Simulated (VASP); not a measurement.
# HgPd (Cmmm) in VASP: further runs

Runs on HgPd. Level: PBEsol. Tasks: single point.

Program: VASP 6.6.1. These are calculated values, not measurements. Logs are shortened: lines on timing, memory, paths and dates and some standing lists are left out, and cuts for length are marked.

## (1) The cell of the first run

Symmetry: Cmmm, No. 65, orthorhombic system. The conventional cell has a = 4.242 Å, b = 4.328 Å, c = 3.692 Å, α = 90.00°, β = 90.00°, γ = 90.00°. Hg (site symmetry mmm) has 8 Pd at 2.81 to 2.84 Å and 6 Hg at 3.03 to 3.69 Å within 3.7 Å. Pd (site symmetry mmm) has 8 Hg at 2.81 to 2.84 Å and 6 Pd at 3.03 to 3.69 Å within 3.7 Å.

## (2) Single point, PBEsol (strain -0.0200 x Voigt [0, 0, 0, 0, 0, 1])

File INCAR:

```
ALGO = Fast ; EDIFF = 1E-6
ENCUT = 520 ; GGA = PS
ISIF = 2 ; ISMEAR = 0
LASPH = T ; LCHARG = T
LELF = T ; LREAL = F
LVHAR = T ; LWAVE = F
NBANDS = 18 ; NELM = 60
PREC = Accurate ; SIGMA = 0.15
```

File KPOINTS:

```
k-points
0
Gamma
  16 16 14
```

File POSCAR:

```
HgPd
1.0
    3.0299525574     -0.0302995256      0.0000000000
   -0.0302995256      3.0299525574      0.0000000000
    0.0000000000      0.0000000000      3.6920000000
Hg Pd
1 1
Direct
    0.0000000000      0.0000000000      0.0000000000
    0.5000000000      0.5000000000      0.5000000000
```

Potentials or basis: VASP PAW PBE potentials, release 64 (Hg, Pd).

On the command line:

```
$ cat potpaw_PBE.64/Hg/POTCAR potpaw_PBE.64/Pd/POTCAR > POTCAR
$ mpirun -np 1 vasp_std > vasp.out
```

OUTCAR:

```text
EDIFF = 1E-6
   ENCUT = 520
   GGA = PS
   ISIF = 2
   ISMEAR = 0
   LASPH = T
   LREAL = F
   NELM = 60
   PREC = Accurate

 ion  position               nearest neighbor table
   1  0.000  0.000  0.000-   2 2.81   2 2.81   2 2.81   2 2.81   2 2.84   2 2.84   2 2.84   2 2.84

   2  0.500  0.500  0.500-   1 2.81   1 2.81   1 2.81   1 2.81   1 2.84   1 2.84   1 2.84   1 2.84

  LATTYP: Found a base centered orthorhombic cell.
 ALAT       =     4.2421500000
 B/A-ratio  =     1.0202020202
 C/A-ratio  =     0.8703134024

  Lattice vectors:

 A1 = (   3.0299525574,  -0.0302995256,   0.0000000000)
 A2 = (  -0.0302995256,   3.0299525574,   0.0000000000)
 A3 = (   0.0000000000,   0.0000000000,   3.6920000000)

Analysis of symmetry for initial positions (statically):
=====================================================================
 Subroutine PRICEL returns:
 Original cell was already a primitive cell.

 Routine SETGRP: Setting up the symmetry group for a
 base centered orthorhombic supercell.

 Subroutine GETGRP returns: Found  8 space group operations
 (whereof  8 operations were pure point group operations)
 out of a pool of  8 trial point group operations.

The static configuration has the point symmetry D_2h.

Analysis of symmetry for dynamics (positions and initial velocities):
=====================================================================
 Subroutine PRICEL returns:
 Original cell was already a primitive cell.

 Routine SETGRP: Setting up the symmetry group for a
 base centered orthorhombic supercell.

 Subroutine GETGRP returns: Found  8 space group operations
 (whereof  8 operations were pure point group operations)
 out of a pool of  8 trial point group operations.

The dynamic configuration has the point symmetry D_2h.

 Subroutine INISYM returns: Found  8 space group operations
 (whereof  8 operations are pure point group operations),
 and found     1 'primitive' translations

----------------------------------------------------------------------------------------

                                     Primitive cell

  volume of cell :      33.8914

  direct lattice vectors                    reciprocal lattice vectors
     3.029952557 -0.030299526  0.000000000     0.330071178  0.003300712  0.000000000
    -0.030299526  3.029952557  0.000000000     0.003300712  0.330071178  0.000000000
     0.000000000  0.000000000  3.692000000     0.000000000  0.000000000  0.270855905

  length of vectors
     3.030104051  3.030104051  3.692000000     0.330087681  0.330087681  0.270855905

  position of ions in fractional coordinates (direct lattice)
     0.000000000  0.000000000  0.000000000
     0.500000000  0.500000000  0.500000000

  ion indices of the primitive-cell ions
   primitive index   ion index
                 1           1
                 2           2

----------------------------------------------------------------------------------------

 KPOINTS: k-points

Automatic generation of k-mesh.
 Grid dimensions read from file:
 generate k-points for:   16   16   14

 Generating k-lattice:

  Cartesian coordinates                     Fractional coordinates (reciprocal lattice)
     0.020629449  0.000206294  0.000000000     0.062500000 -0.000000000  0.000000000
     0.000206294  0.020629449  0.000000000    -0.000000000  0.062500000  0.000000000
     0.000000000  0.000000000  0.019346850     0.000000000  0.000000000  0.071428571

  Length of vectors
     0.020630480  0.020630480  0.019346850

  Shift w.r.t. Gamma in fractional coordinates (k-lattice)
     0.000000000  0.000000000  0.000000000

 Subroutine IBZKPT returns following result:
 ===========================================

 Found    584 irreducible k-points:

 Following reciprocal coordinates:
            Coordinates               Weight
  0.000000  0.000000  0.000000      1.000000
  0.062500  0.000000  0.000000      4.000000
  0.125000  0.000000  0.000000      4.000000
  0.187500  0.000000  0.000000      4.000000
  0.250000  0.000000  0.000000      4.000000
  0.312500  0.000000  0.000000      4.000000
[... 16 lines left out ...]
 -0.125000  0.062500  0.000000      4.000000
 -0.062500  0.062500  0.000000      2.000000
 [... further k-points ...]
   k-points           NKPTS =    584   k-points in BZ     NKDIM =    584   number of bands    NBANDS=     18
   number of dos      NEDOS =    301   number of ions     NIONS =      2
   total plane-waves  NPLWV =  16128
   dimension x,y,z NGX =    24 NGY =   24 NGZ =   28
   dimension x,y,z NGXF=    48 NGYF=   48 NGZF=   56
   ions per type =               1   1
   NGX,Y,Z   is equivalent  to a cutoff of  13.17, 13.17, 12.61 a.u.
   NGXF,Y,Z  is equivalent  to a cutoff of  26.34, 26.34, 25.22 a.u.
 SYSTEM =  unknown system
   PREC   = accura    normal or accurate (medium, high low for compatibility)
   ISTART =      0    job   : 0-new  1-cont  2-samecut
   ICHARG =      2    charge: 1-file 2-atom 10-const
   ISPIN  =      1    spin polarized calculation?
   LNONCOLLINEAR =      F non collinear calculations
   LSORBIT =      F    spin-orbit coupling
   LASPH  =      T    aspherical Exc in radial PAW
   ENCUT  =  520.0 eV  38.22 Ry    6.18 a.u.   5.63  5.63  6.86*2*pi/ulx,y,z
   NELM   =     60;   NELMIN=  2; NELMDL= -5     # of ELM steps
   EDIFF  = 0.1E-05   stopping-criterion for ELM
   LREAL  =      F    real-space projection
   EDIFFG = 0.1E-04   stopping-criterion for IOM
   NSW    =      0    number of steps for IOM
   IBRION =     -1    ionic relax: 0-MD 1-quasi-New 2-CG
   NFREE  =      0    steps in history (QN), initial steepest desc. (CG)
   ISIF   =      2    stress and relaxation
   ISYM   =      2    0-nonsym 1-usesym 2-fastsym
   POTIM  = 0.5000    time-step for ionic-motion
   TEBEG  =    0.0;   TEEND  =   0.0 temperature during run
   PSTRESS=    0.0 pullay stress
   NELECT =      22.0000    total number of electrons
   NUPDOWN=      -1.0000    fix difference up-down
   EMIN   =  10.00;   EMAX   =-10.00  energy-range for DOS
   EFERMI =   0.00;   METHOD = LEGACY
   ISMEAR =     0;   SIGMA  =   0.15  broadening in eV -4-tet -1-fermi 0-gaus
   EFERMI_NEDOS =   21; number of points for ismear=-14 and -15
   IALGO  =     68    algorithm
   IMIX   =      4    mixing-type and parameters
     AMIX     =   0.40;   BMIX     =  1.00
     AMIX_MAG =   1.60;   BMIX_MAG =  1.00
  volume/ion in A,a.u.               =      16.95       114.36
  Fermi-wavevector in a.u.,A,eV,Ry     =   1.417487  2.678662 27.337770  2.009269
  Thomas-Fermi vector in A             =   2.538712
   LORBIT       =      0    0 simple, 1 ext, 2 COOP (PROOUT), +10 PAW based schemes
   GGA     = PS    functional components
   LHFCALC =     F    Hartree Fock is set to
   AEXX    =    0.0000 exact exchange contribution
   IVDW    =     0    specifies the selected vdW correction
   LEPSILON=     F    determine dielectric tensor
   LRPA    =     F    only Hartree local field effects (RPA)
 non-spin polarized calculation
 RMM-DIIS sequential band-by-band and
 Gauss-broadening in eV      SIGMA  =   0.15
  energy-cutoff  :      520.00
  volume of cell :       33.89
 maximum number of plane-waves:       926
   NGX = 11   NGY = 11   NGZ = 13

 number of electron      21.9999998 magnetization

 Free energy of the ion-electron system (eV)
  ---------------------------------------------------
  ext. energy  EPLUGINS =         0.00000000
  ---------------------------------------------------
  free energy    TOTEN  =        -6.98357189 eV

  energy without entropy =       -6.97794594  energy(sigma->0) =       -6.98075891

 E-fermi :   6.7954     XC(G=0): -12.7331

 val. band max:        6.7923232149   @ k =   0.1250   0.0625   0.2857
 cond. band min:       6.7962680591   @ k =   0.1875   0.1250   0.3571
 fundamental gap:      0.0039448442
 Fermi energy:         6.7953933094

 k-point     1 :       0.0000    0.0000    0.0000
  band No.  band energies     occupation
      1      -3.0061      2.00000
      2      -1.7801      2.00000
      3      -1.4943      2.00000
      4      -0.2415      2.00000
      5      -0.1408      2.00000
      6       0.2967      2.00000
[... 10 lines left out ...]
     17      22.4422      0.00000
     18      23.1040      0.00000

 k-point     2 :       0.0625    0.0000    0.0000
  band No.  band energies     occupation
      1      -2.9256      2.00000
      2      -1.7436      2.00000
      3      -1.4657      2.00000
      4      -0.2501      2.00000
      5      -0.1455      2.00000
      6       0.2732      2.00000
[... 10 lines left out ...]
     17      22.5145      0.00000
     18      23.3196      0.00000

 k-point     3 :       0.1250    0.0000    0.0000
  band No.  band energies     occupation
      1      -2.6943      2.00000
      2      -1.6349      2.00000
      3      -1.3779      2.00000
      4      -0.3009      2.00000
      5      -0.1315      2.00000
      6       0.2068      2.00000
[... 10 lines left out ...]
     17      22.6846      0.00000
     18      23.8742      0.00000

 k-point     4 :       0.1875    0.0000    0.0000
  band No.  band energies     occupation
      1      -2.3516      2.00000
      2      -1.4524      2.00000
      3      -1.2193      2.00000
      4      -0.3983      2.00000
      5      -0.0862      2.00000
      6       0.1091      2.00000
[... 375 lines left out ...]
      4      -0.4305      2.00000
      5      -0.0975      2.00000
      6       0.0759      2.00000
[... 10 lines left out ...]
     17      22.8727      0.00000
     18      22.8920      0.00000

 k-point    23 :      -0.1250    0.0625    0.0000
  band No.  band energies     occupation
      1      -2.6190      2.00000
      2      -1.5967      2.00000
      3      -1.3603      2.00000
      4      -0.3384      2.00000
      5      -0.1235      2.00000
      6       0.1748      2.00000
[... 10 lines left out ...]
     17      22.7988      0.00000
     18      23.9403      0.00000

 k-point    24 :      -0.0625    0.0625    0.0000
  band No.  band energies     occupation
      1      -2.8482      2.00000
      2      -1.7060      2.00000
      3      -1.4409      2.00000
      4      -0.2821      2.00000
      5      -0.1327      2.00000
      6       0.2454      2.00000
[... 10 lines left out ...]
     17      22.5935      0.00000
     18      23.4265      0.00000

 [... further k-points ...]

------------------------ aborting loop because EDIFF is reached ----------------------------------------

  FORCE on cell =-STRESS in cart. coord.  units (eV):
  Direction    XX          YY          ZZ          XY          YZ          ZX
  --------------------------------------------------------------------------------------
  -------------------------------------------------------------------------------------
  Total        0.1677350      0.1677350      0.3411523      0.1762618      0.0000000      0.0000000
  in kB        7.9294752      7.9294752     16.1275710      8.3325697      0.0000000      0.0000000
  external PRESSURE =      10.6621738 kB  Pullay stress =       0.0000000 kB

 VOLUME and BASIS-vectors are now :
 -----------------------------------------------------------------------------
  energy-cutoff  :      520.00
  volume of cell :       33.89
      direct lattice vectors                 reciprocal lattice vectors
     3.029952557 -0.030299526  0.000000000     0.330071178  0.003300712  0.000000000
    -0.030299526  3.029952557  0.000000000     0.003300712  0.330071178  0.000000000
     0.000000000  0.000000000  3.692000000     0.000000000  0.000000000  0.270855905

 POSITION                                       TOTAL-FORCE (eV/Angst)
 -----------------------------------------------------------------------------------
      0.00000      0.00000      0.00000        -0.000000      0.000000      0.000000
      1.49983      1.49983      1.84600         0.000000      0.000000      0.000000
 -----------------------------------------------------------------------------------
    total drift:                                0.000000      0.000000     -0.000000

  FREE ENERGIE OF THE ION-ELECTRON SYSTEM (eV)
  ---------------------------------------------------
  free  energy   TOTEN  =        -6.9835718853 eV

  energy  without entropy=       -6.9779459400  energy(sigma->0) =       -6.98075891
```

Wall time 2 min (1 thread of AMD EPYC 9R45 (Zen 5), shared host); peak memory 0.42 GiB.

Results:

- Free energy: -6.9836 eV
- Pressure: 1.1 GPa
- Band gap on the k mesh: zero (bands 11 and 12 overlap by 3.81 eV)

Caveat: the cell differs from its parent crystal (strain -0.0200 x Voigt [0, 0, 0, 0, 0, 1]); the PAW data sets were made with another functional, which shifts forces and pressure a little; spin-orbit coupling is left out, which moves the levels of the heavy elements.

## (3) Single point, PBEsol (strain +0.0100 x Voigt [0, 0, 0, 0, 0, 1])

File INCAR:

```
SYSTEM = HgPd
  ALGO = Fast
  EDIFF = 1E-6
  ENCUT = 520
  GGA = PS
  ISIF = 2
  ISMEAR = 0
  LASPH = .True.
  LCHARG = .False.
  LREAL = .False.
  LWAVE = .False.
  NBANDS = 18
  NELM = 100
  PREC = Accurate
  SIGMA = 0.15
```

File KPOINTS:

```
k-points
0
Gamma
  16 16 14
  0 0 0
```

File POSCAR:

```
HgPd
1.0
    3.0299525574      0.0151497628      0.0000000000
    0.0151497628      3.0299525574      0.0000000000
    0.0000000000      0.0000000000      3.6920000000
Hg Pd
1 1
Direct
    0.0000000000      0.0000000000      0.0000000000
    0.5000000000      0.5000000000      0.5000000000
```

Potentials or basis: VASP PAW PBE potentials, release 64 (Hg, Pd).

On the command line:

```
$ cat potpaw_PBE.64/Hg/POTCAR potpaw_PBE.64/Pd/POTCAR > POTCAR
$ mpirun -np 1 vasp_std > vasp.out
```

Run time: 2.1 min. Hardware: 1 thread of AMD EPYC 9R45 (Zen 5), shared host; peak memory 0.42 GiB.

Results (log left out):

* Free energy: -6.9849 eV
* Pressure: 1.0 GPa
* Band gap on the k mesh: zero (bands 11 and 12 overlap by 3.81 eV)

Stress tensor (GPa, compression positive):
```
 0.76 -0.42  0.00
-0.42  0.76  0.00
 0.00  0.00  1.55
```

Levels at points of the mesh, in eV from the Fermi level:
```tsv
k point	band 7	band 8	band 9	band 10	band 11	band 12	band 13	band 14	band 15	band 16
(0.00, 0.00, 0.00)	-3.37	-2.74	-1.54	-1.51	-1.39	2.66	8.11	8.12	8.48	14.88
(0.50, 0.00, 0.00)	-3.68	-3.51	-3.49	-2.48	-1.98	0.18	9.95	10.18	11.08	11.27
(0.50, 0.50, 0.00)	-1.79	-1.69	-1.65	-0.86	-0.22	-0.07	3.16	6.30	10.29	10.88
(0.00, 0.00, 0.50)	-5.53	-3.82	-2.43	-2.40	-1.86	-1.57	12.82	12.88	14.08	14.34
(0.50, 0.00, 0.50)	-3.02	-1.70	-1.56	-1.51	-1.38	-0.92	1.98	4.45	13.62	14.03
(0.50, 0.50, 0.50)	-4.13	-4.10	-1.68	-0.85	1.52	5.39	5.52	6.31	6.46	6.98
```

Caveat: the cell differs from its parent crystal (strain +0.0100 x Voigt [0, 0, 0, 0, 0, 1]); the PAW data sets were made with another functional, which shifts forces and pressure a little; spin-orbit coupling is left out, which moves the levels of the heavy elements.

## (4) Single point, PBEsol (strain +0.0350 x Voigt [0, 0, 0, 0, 0, 1])

File INCAR:

```
PREC = Accurate
ENCUT = 520
EDIFF = 1E-6
ISMEAR = 0
SIGMA = 0.15
LREAL = False
LASPH = True
NELM = 100
ALGO = Fast
ISIF = 2
LWAVE = False
LCHARG = True
GGA = PS
LELF = True
LVHAR = True
NBANDS = 18
```

File KPOINTS:

```
Automatic mesh
0
Gamma
  16 16 14
```

File POSCAR:

```
HgPd
1.0
    3.0299525574      0.0530241698      0.0000000000
    0.0530241698      3.0299525574      0.0000000000
    0.0000000000      0.0000000000      3.6920000000
Hg Pd
1 1
Direct
    0.0000000000      0.0000000000      0.0000000000
    0.5000000000      0.5000000000      0.5000000000
```

On the command line:

```
$ cat potpaw_PBE.64/Hg/POTCAR potpaw_PBE.64/Pd/POTCAR > POTCAR
$ mpirun -np 1 vasp_std > vasp.out
```

Wall time 2 min (1 thread of AMD EPYC 9R45 (Zen 5), shared host); peak memory 0.42 GiB.

The run converged. Its results:

* Free energy: -6.9799 eV
* Pressure: 1.2 GPa
* Band gap on the k mesh: zero (bands 11 and 12 overlap by 3.79 eV)

Stress tensor (GPa, compression positive):
```
 0.88 -1.45  0.00
-1.45  0.88  0.00
 0.00  0.00  1.80
```

Levels at points of the mesh, in eV from the Fermi level:
```tsv
k point	band 7	band 8	band 9	band 10	band 11	band 12	band 13	band 14	band 15	band 16
(0.00, 0.00, 0.00)	-3.35	-2.73	-1.57	-1.45	-1.38	2.68	8.13	8.15	8.50	14.92
(0.50, 0.00, 0.00)	-3.67	-3.49	-3.48	-2.46	-1.97	0.20	9.96	10.20	11.10	11.28
(0.50, 0.50, 0.00)	-1.77	-1.71	-1.59	-0.85	-0.39	0.14	3.14	6.37	10.27	10.70
(0.00, 0.00, 0.50)	-5.51	-3.81	-2.45	-2.35	-1.85	-1.56	12.78	12.97	14.11	14.27
(0.50, 0.00, 0.50)	-3.01	-1.70	-1.54	-1.50	-1.35	-0.90	2.00	4.47	13.44	13.98
(0.50, 0.50, 0.50)	-4.15	-4.05	-1.67	-0.84	1.52	5.25	5.70	6.14	6.68	6.83
```

Caveat: the cell differs from its parent crystal (strain +0.0350 x Voigt [0, 0, 0, 0, 0, 1]); the PAW data sets were made with another functional, which shifts forces and pressure a little; spin-orbit coupling is left out, which moves the levels of the heavy elements.

## (5) Overview

| cell | gap on the mesh (eV) | pressure (GPa) |
| --- | --- | --- |
| a = 3.030, b = 3.030, c = 3.692 Å, angles 90.0, 90.0, 91.1°, 2 atoms | none | 1.1 |
| a = 3.030, b = 3.030, c = 3.692 Å, angles 90.0, 90.0, 89.4°, 2 atoms | none | 1.0 |
| a = 3.030, b = 3.030, c = 3.692 Å, angles 90.0, 90.0, 88.0°, 2 atoms | none | 1.2 |

Alike in all rows: task single point; level PBEsol; potentials or basis VASP PAW PBE potentials, release 64 (Hg, Pd); no spin polarisation; k mesh 16 × 16 × 14; cutoff (eV) 520; smearing gaussian 0.15 eV.

Caveats: the PAW data sets were made with another functional, which shifts forces and pressure a little; spin-orbit coupling is left out, which moves the levels of the heavy elements.

Absolute energies hang on the potentials; compare differences alone.
